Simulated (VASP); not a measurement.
# BaHg (Pm-3m) in VASP: a series of runs, part 2 of 2

VASP 6.6.1.

## 3. Single point, PBEsol

This run uses another cell than the first one, of 34.38 Å³/atom, 1.049 times its volume.

INCAR

```
SYSTEM = BaHg
  PREC = Accurate
  ENCUT = 520
  EDIFF = 1E-7
  ISMEAR = -1
  SIGMA = 0.1
  LREAL = .False.
  LASPH = .True.
  NELM = 80
  ALGO = Normal
  ISIF = 2
  LWAVE = .False.
  LCHARG = .False.
  GGA = PS
  NBANDS = 18
```

KPOINTS

```
regular mesh
0
Gamma
  5 5 5
  0 0 0
```

POSCAR

```
BaHg
1.0
    4.0969812981      0.0000000000      0.0000000000
    0.0000000000      4.0969812981      0.0000000000
    0.0000000000      0.0000000000      4.0969812981
Ba Hg
1 1
Direct
    0.0000000000      0.0000000000      0.0000000000
    0.5000000000      0.5000000000      0.5000000000
```

Potentials or basis: VASP PAW PBE potentials, release 64 (Ba_sv, Hg).

Command:

```console
$ cat potpaw_PBE.64/Ba_sv/POTCAR potpaw_PBE.64/Hg/POTCAR > POTCAR
$ mpirun -np 1 vasp_std > vasp.out
```

It took 8.7 s on 1 thread of Intel Xeon Platinum 8375C at 2.90GHz (Ice Lake), shared host; peak memory 0.17 GiB.

The run converged. Its results:

```
Free energy            : -3.8351 eV
Pressure               : 0.4 GPa
Band gap on the k mesh : none (metal or under the smearing width)
```

Levels at points of the mesh, in eV from the Fermi level:
```
           k point  band 7  band 8  band 9  band 10  band 11  band 12  band 13  band 14  band 15  band 16
(0.00, 0.00, 0.00)   -7.07   -7.07   -7.07    -6.36     0.76     0.76     4.07     4.07     4.07     5.00
```

Caveat: the PAW data sets were made with another functional, which shifts forces and pressure a little. The run has no spin-orbit coupling, so splittings on Ba, Hg are missing.

## 4. Single point, BLYP+D3(BJ)

This run uses another cell than the first one, of 35.30 Å³/atom, 1.077 times its volume.

INCAR

```
SYSTEM = BaHg
AGGAC = 1.0
AGGAX = 1.0
ALDAC = 0.0
ALDAX = 1.0
ALGO = Normal
EDIFF = 1E-6
ENCUT = 520
GGA = B5
ISIF = 2
ISMEAR = -1
IVDW = 12
LASPH = .TRUE.
LCHARG = .FALSE.
LREAL = .FALSE.
LWAVE = .FALSE.
NBANDS = 18
NELM = 60
PREC = Accurate
SIGMA = 0.1
VDW_A1 = 0.4298
VDW_A2 = 4.2359
VDW_S6 = 1.0
VDW_S8 = 2.6996
```

KPOINTS

```
k-points
0
G
  5 5 5
  0 0 0
```

POSCAR

```
BaHg
1.0
    4.1329182711      0.0000000000      0.0000000000
    0.0000000000      4.1329182711      0.0000000000
    0.0000000000      0.0000000000      4.1329182711
Ba Hg
1 1
Direct
    0.0000000000      0.0000000000      0.0000000000
    0.5000000000      0.5000000000      0.5000000000
```

Command:

```console
$ cat potpaw_PBE.64/Ba_sv/POTCAR potpaw_PBE.64/Hg/POTCAR > POTCAR
$ mpirun -np 1 vasp_std > vasp.out
```

It took 16 s on 1 thread of Intel Xeon Platinum 8375C at 2.90GHz (Ice Lake), shared host; peak memory 0.18 GiB.

It converged, with:

- Free energy: -3.6736 eV
- Pressure: 0.5 GPa
- Band gap on the k mesh: none (metal or under the smearing width)
- Dispersion energy per atom: -0.801 eV

Levels at points of the mesh, in eV from the Fermi level:
| k point | band 9 | band 10 | band 11 | band 12 | band 13 | band 14 |
| --- | --- | --- | --- | --- | --- | --- |
| (0.00, 0.00, 0.00) | -7.18 | -6.33 | 0.80 | 0.80 | 3.91 | 3.91 |

Caveat: the PAW data sets were made with another functional, which shifts forces and pressure a little; pairwise dispersion overbinds metals, which lowers pressure and volume.

## 5. Relaxation of cell and atoms, PBEsol

This run uses another cell than the first one, of 36.48 Å³/atom, 1.113 times its volume.

INCAR

```
PREC = Accurate
ENCUT = 600
EDIFF = 1E-7
ISMEAR = -1
SIGMA = 0.1
LREAL = F
LASPH = T
NELM = 80
ALGO = Normal
ISIF = 3
LWAVE = F
LCHARG = F
GGA = PS
IBRION = 2
NSW = 80
EDIFFG = -0.02
```

KPOINTS

```
Automatic mesh
0
Gamma
  5 5 5
```

POSCAR

```
BaHg
1.0
    4.1787600400      0.0000000000      0.0000000000
    0.0000000000      4.1787600400      0.0000000000
    0.0000000000      0.0000000000      4.1787600400
Ba Hg
1 1
Direct
    0.0000000000      0.0000000000      0.0000000000
    0.5000000000      0.5000000000      0.5000000000
```

Command:

```console
$ cat potpaw_PBE.64/Ba_sv/POTCAR potpaw_PBE.64/Hg/POTCAR > POTCAR
$ mpirun -np 1 vasp_std > vasp.out
```

Run time: 27 s. Hardware: 1 thread of Intel Xeon Platinum 8375C at 2.90GHz (Ice Lake), shared host; peak memory 0.22 GiB.

The run converged. Its results:

```yaml
Free_energy: -3.8362 eV
Relaxed_volume: 34.87 Å³/atom
Relaxed_cell: a = 4.116 Å, b = 4.116 Å, c = 4.116 Å, α = 90.00°, β = 90.00°, γ = 90.00°
Space_group_after_relaxing_to_0.05_Å: Pm-3m (No. 221)
Energy_gained_by_relaxing: 6.2 meV/atom
Ionic_steps: 3
Pressure_after_relaxing: 0.0 GPa
Band_gap_on_the_k_mesh: none (metal or under the smearing width)
```

The path:
| step | energy change (eV) | largest force (eV/Å) | pressure (GPa) | volume (Å³) |
| --- | --- | --- | --- | --- |
| 1 | 0.0000 | 0.0000 | -1.17 | 72.97 |
| 2 | -0.0121 | 0.0000 | -0.18 | 70.19 |
| 3 | -0.0123 | 0.0000 | 0.00 | 69.74 |

Final structure:
```
Ba Hg
1.0
     4.11626    0.00000    0.00000
     0.00000    4.11626    0.00000
     0.00000    0.00000    4.11626
Ba Hg
1 1
Direct
  0.00000 0.00000 0.00000
  0.50000 0.50000 0.50000
```

Levels at points of the mesh, in eV from the Fermi level:
```csv
k point,band 9,band 10,band 11,band 12,band 13,band 14
"(0.00, 0.00, 0.00)",-7.05,-6.32,0.76,0.76,4.02,4.02
```

Caveat: the PAW data sets were made with another functional, which shifts forces and pressure a little. The run has no spin-orbit coupling, so splittings on Ba, Hg are missing.

## 6. Relaxation of cell and atoms, BLYP+D3(BJ)

This run uses another cell than the first one, of 36.48 Å³/atom, 1.113 times its volume.

INCAR

```
SYSTEM = BaHg
PREC = Accurate
ENCUT = 600
EDIFF = 1E-6
ISMEAR = -1
SIGMA = 0.1
LREAL = .FALSE.
LASPH = .TRUE.
NELM = 80
ALGO = Normal
ISIF = 3
LWAVE = .FALSE.
LCHARG = .FALSE.
GGA = B5
ALDAX = 1.0
AGGAX = 1.0
AGGAC = 1.0
ALDAC = 0.0
IVDW = 12
VDW_S6 = 1.0
VDW_S8 = 2.6996
VDW_A1 = 0.4298
VDW_A2 = 4.2359
IBRION = 2
NSW = 80
EDIFFG = -0.02
```

KPOINTS

```
Automatic mesh
0
G
  5 5 5
  0 0 0
```

POSCAR is that of step 5.

Potentials or basis: VASP PAW PBE potentials, release 64 (Ba_sv, Hg).

Command:

```console
$ cat potpaw_PBE.64/Ba_sv/POTCAR potpaw_PBE.64/Hg/POTCAR > POTCAR
$ mpirun -np 1 vasp_std > vasp.out
```

It took 35 s on 1 thread of Intel Xeon Platinum 8375C at 2.90GHz (Ice Lake), shared host; peak memory 0.23 GiB.

It converged, with:

| Property | Result |
| --- | --- |
| Free energy | -3.6755 eV |
| Relaxed volume | 35.95 Å³/atom |
| Relaxed cell | a = 4.158 Å, b = 4.158 Å, c = 4.158 Å, α = 90.00°, β = 90.00°, γ = 90.00° |
| Space group after relaxing (to 0.05 Å) | Pm-3m (No. 221) |
| Energy gained by relaxing | 0.8 meV/atom |
| Ionic steps | 2 |
| Pressure after relaxing | 0.0 GPa |
| Band gap on the k mesh | none (metal or under the smearing width) |
| Dispersion energy per atom | -0.787 eV |

The path:
```
step  energy change (eV)  largest force (eV/Å)  pressure (GPa)  volume (Å³)
   1              0.0000                0.0000           -0.45        72.97
   2             -0.0016                0.0000           -0.04        71.90
```

Final structure:
```yaml
crystal:
  lattice:
    - [4.15815, 0.00000, 0.00000]
    - [0.00000, 4.15815, 0.00000]
    - [0.00000, 0.00000, 4.15815]
  atoms:
    - { symbol: Ba, position: [0.00000, 0.00000, 0.00000] }
    - { symbol: Hg, position: [0.50000, 0.50000, 0.50000] }
```

Levels at points of the mesh, in eV from the Fermi level:
```
           k point  band 8  band 9  band 10  band 11  band 12  band 13  band 14  band 15
(0.00, 0.00, 0.00)   -7.16   -7.16    -6.27     0.80     0.80     3.85     3.85     3.85
```

Caveat: the PAW data sets were made with another functional, which shifts forces and pressure a little; pairwise dispersion overbinds metals, which lowers pressure and volume. Spin-orbit coupling is left out, which matters for the levels of Ba, Hg.

## 7. Relaxation of cell and atoms, LDA

This run uses another cell than the first one, of 36.48 Å³/atom, 1.113 times its volume.

INCAR

```
SYSTEM = BaHg
PREC = Accurate
ENCUT = 600
EDIFF = 1E-6
ISMEAR = -1
SIGMA = 0.1
LREAL = .FALSE.
LASPH = .TRUE.
NELM = 100
ALGO = Normal
ISIF = 3
LWAVE = .FALSE.
LCHARG = .FALSE.
GGA = CA
IBRION = 2
NSW = 80
EDIFFG = -0.02
```

KPOINTS is that of step 6.

POSCAR is that of step 6.

Potentials or basis: VASP PAW LDA potentials, release 64 (Ba_sv, Hg).

Command:

```console
$ cat potpaw_LDA.64/Ba_sv/POTCAR potpaw_LDA.64/Hg/POTCAR > POTCAR
$ mpirun -np 1 vasp_std > vasp.out
```

It took 20 s on 1 thread of Intel Xeon Platinum 8375C at 2.90GHz (Ice Lake), shared host; peak memory 0.18 GiB.

Results (log left out):

| Property | Result |
| --- | --- |
| Free energy | -4.3864 eV |
| Relaxed volume | 33.34 Å³/atom |
| Relaxed cell | a = 4.055 Å, b = 4.055 Å, c = 4.055 Å, α = 90.00°, β = 90.00°, γ = 90.00° |
| Space group after relaxing (to 0.05 Å) | Pm-3m (No. 221) |
| Energy gained by relaxing | 26.0 meV/atom |
| Ionic steps | 3 |
| Pressure after relaxing | 0.0 GPa |
| Band gap on the k mesh | none (metal or under the smearing width) |

Step by step:
| step | energy change (eV) | largest force (eV/Å) | pressure (GPa) | volume (Å³) |
| --- | --- | --- | --- | --- |
| 1 | 0.0000 | 0.0000 | -2.43 | 72.97 |
| 2 | -0.0515 | 0.0000 | -0.30 | 67.27 |
| 3 | -0.0520 | 0.0000 | 0.00 | 66.68 |

Final structure:
```cif
data_structure
_symmetry_space_group_name_H-M 'P 1'
_symmetry_Int_Tables_number 1
_cell_length_a 4.0551
_cell_length_b 4.0551
_cell_length_c 4.0551
_cell_angle_alpha 90.000
_cell_angle_beta 90.000
_cell_angle_gamma 90.000
_cell_volume 66.68
loop_
_atom_site_label
_atom_site_type_symbol
_atom_site_fract_x
_atom_site_fract_y
_atom_site_fract_z
_atom_site_occupancy
Ba1 Ba 0.00000 0.00000 0.00000 1
Hg1 Hg 0.50000 0.50000 0.50000 1
```

Levels at points of the mesh, in eV from the Fermi level:
```tsv
k point	band 7	band 8	band 9	band 10	band 11	band 12	band 13	band 14	band 15
(0.00, 0.00, 0.00)	-7.15	-7.15	-7.15	-6.46	0.74	0.74	4.15	4.15	4.15
```

Spin-orbit coupling is left out, which matters for the levels of Ba, Hg.

## 8. Summary

| task | level | potentials or basis | cell | cutoff (eV) | gap on the mesh (eV) | pressure (GPa) | relaxed volume (Å³/atom) |
| --- | --- | --- | --- | --- | --- | --- | --- |
| single point | LDA | VASP PAW LDA potentials, release 64 (Ba_sv, Hg) | Pm-3m, 32.77 Å³/atom | 520 | none | 0.5 | - |
| single point | PBEsol | VASP PAW PBE potentials, release 64 (Ba_sv, Hg) | Pm-3m, 34.38 Å³/atom | 520 | none | 0.4 | - |
| single point | BLYP+D3(BJ) | VASP PAW PBE potentials, release 64 (Ba_sv, Hg) | Pm-3m, 35.3 Å³/atom | 520 | none | 0.5 | - |
| relaxation of cell and atoms | PBEsol | VASP PAW PBE potentials, release 64 (Ba_sv, Hg) | relaxed | 600 | none | 0.0 | 34.87 |
| relaxation of cell and atoms | BLYP+D3(BJ) | VASP PAW PBE potentials, release 64 (Ba_sv, Hg) | relaxed | 600 | none | 0.0 | 35.95 |
| relaxation of cell and atoms | LDA | VASP PAW LDA potentials, release 64 (Ba_sv, Hg) | relaxed | 600 | none | 0.0 | 33.34 |

Alike in all rows: no spin polarisation; k mesh 5 × 5 × 5; smearing fermi-dirac 0.1 eV.

Caveats: the PAW data sets were made with another functional, which shifts forces and pressure a little (some runs); pairwise dispersion overbinds metals, which lowers pressure and volume (some runs).

Total energies depend on the potentials used, so only differences within one code and one set of settings carry meaning.
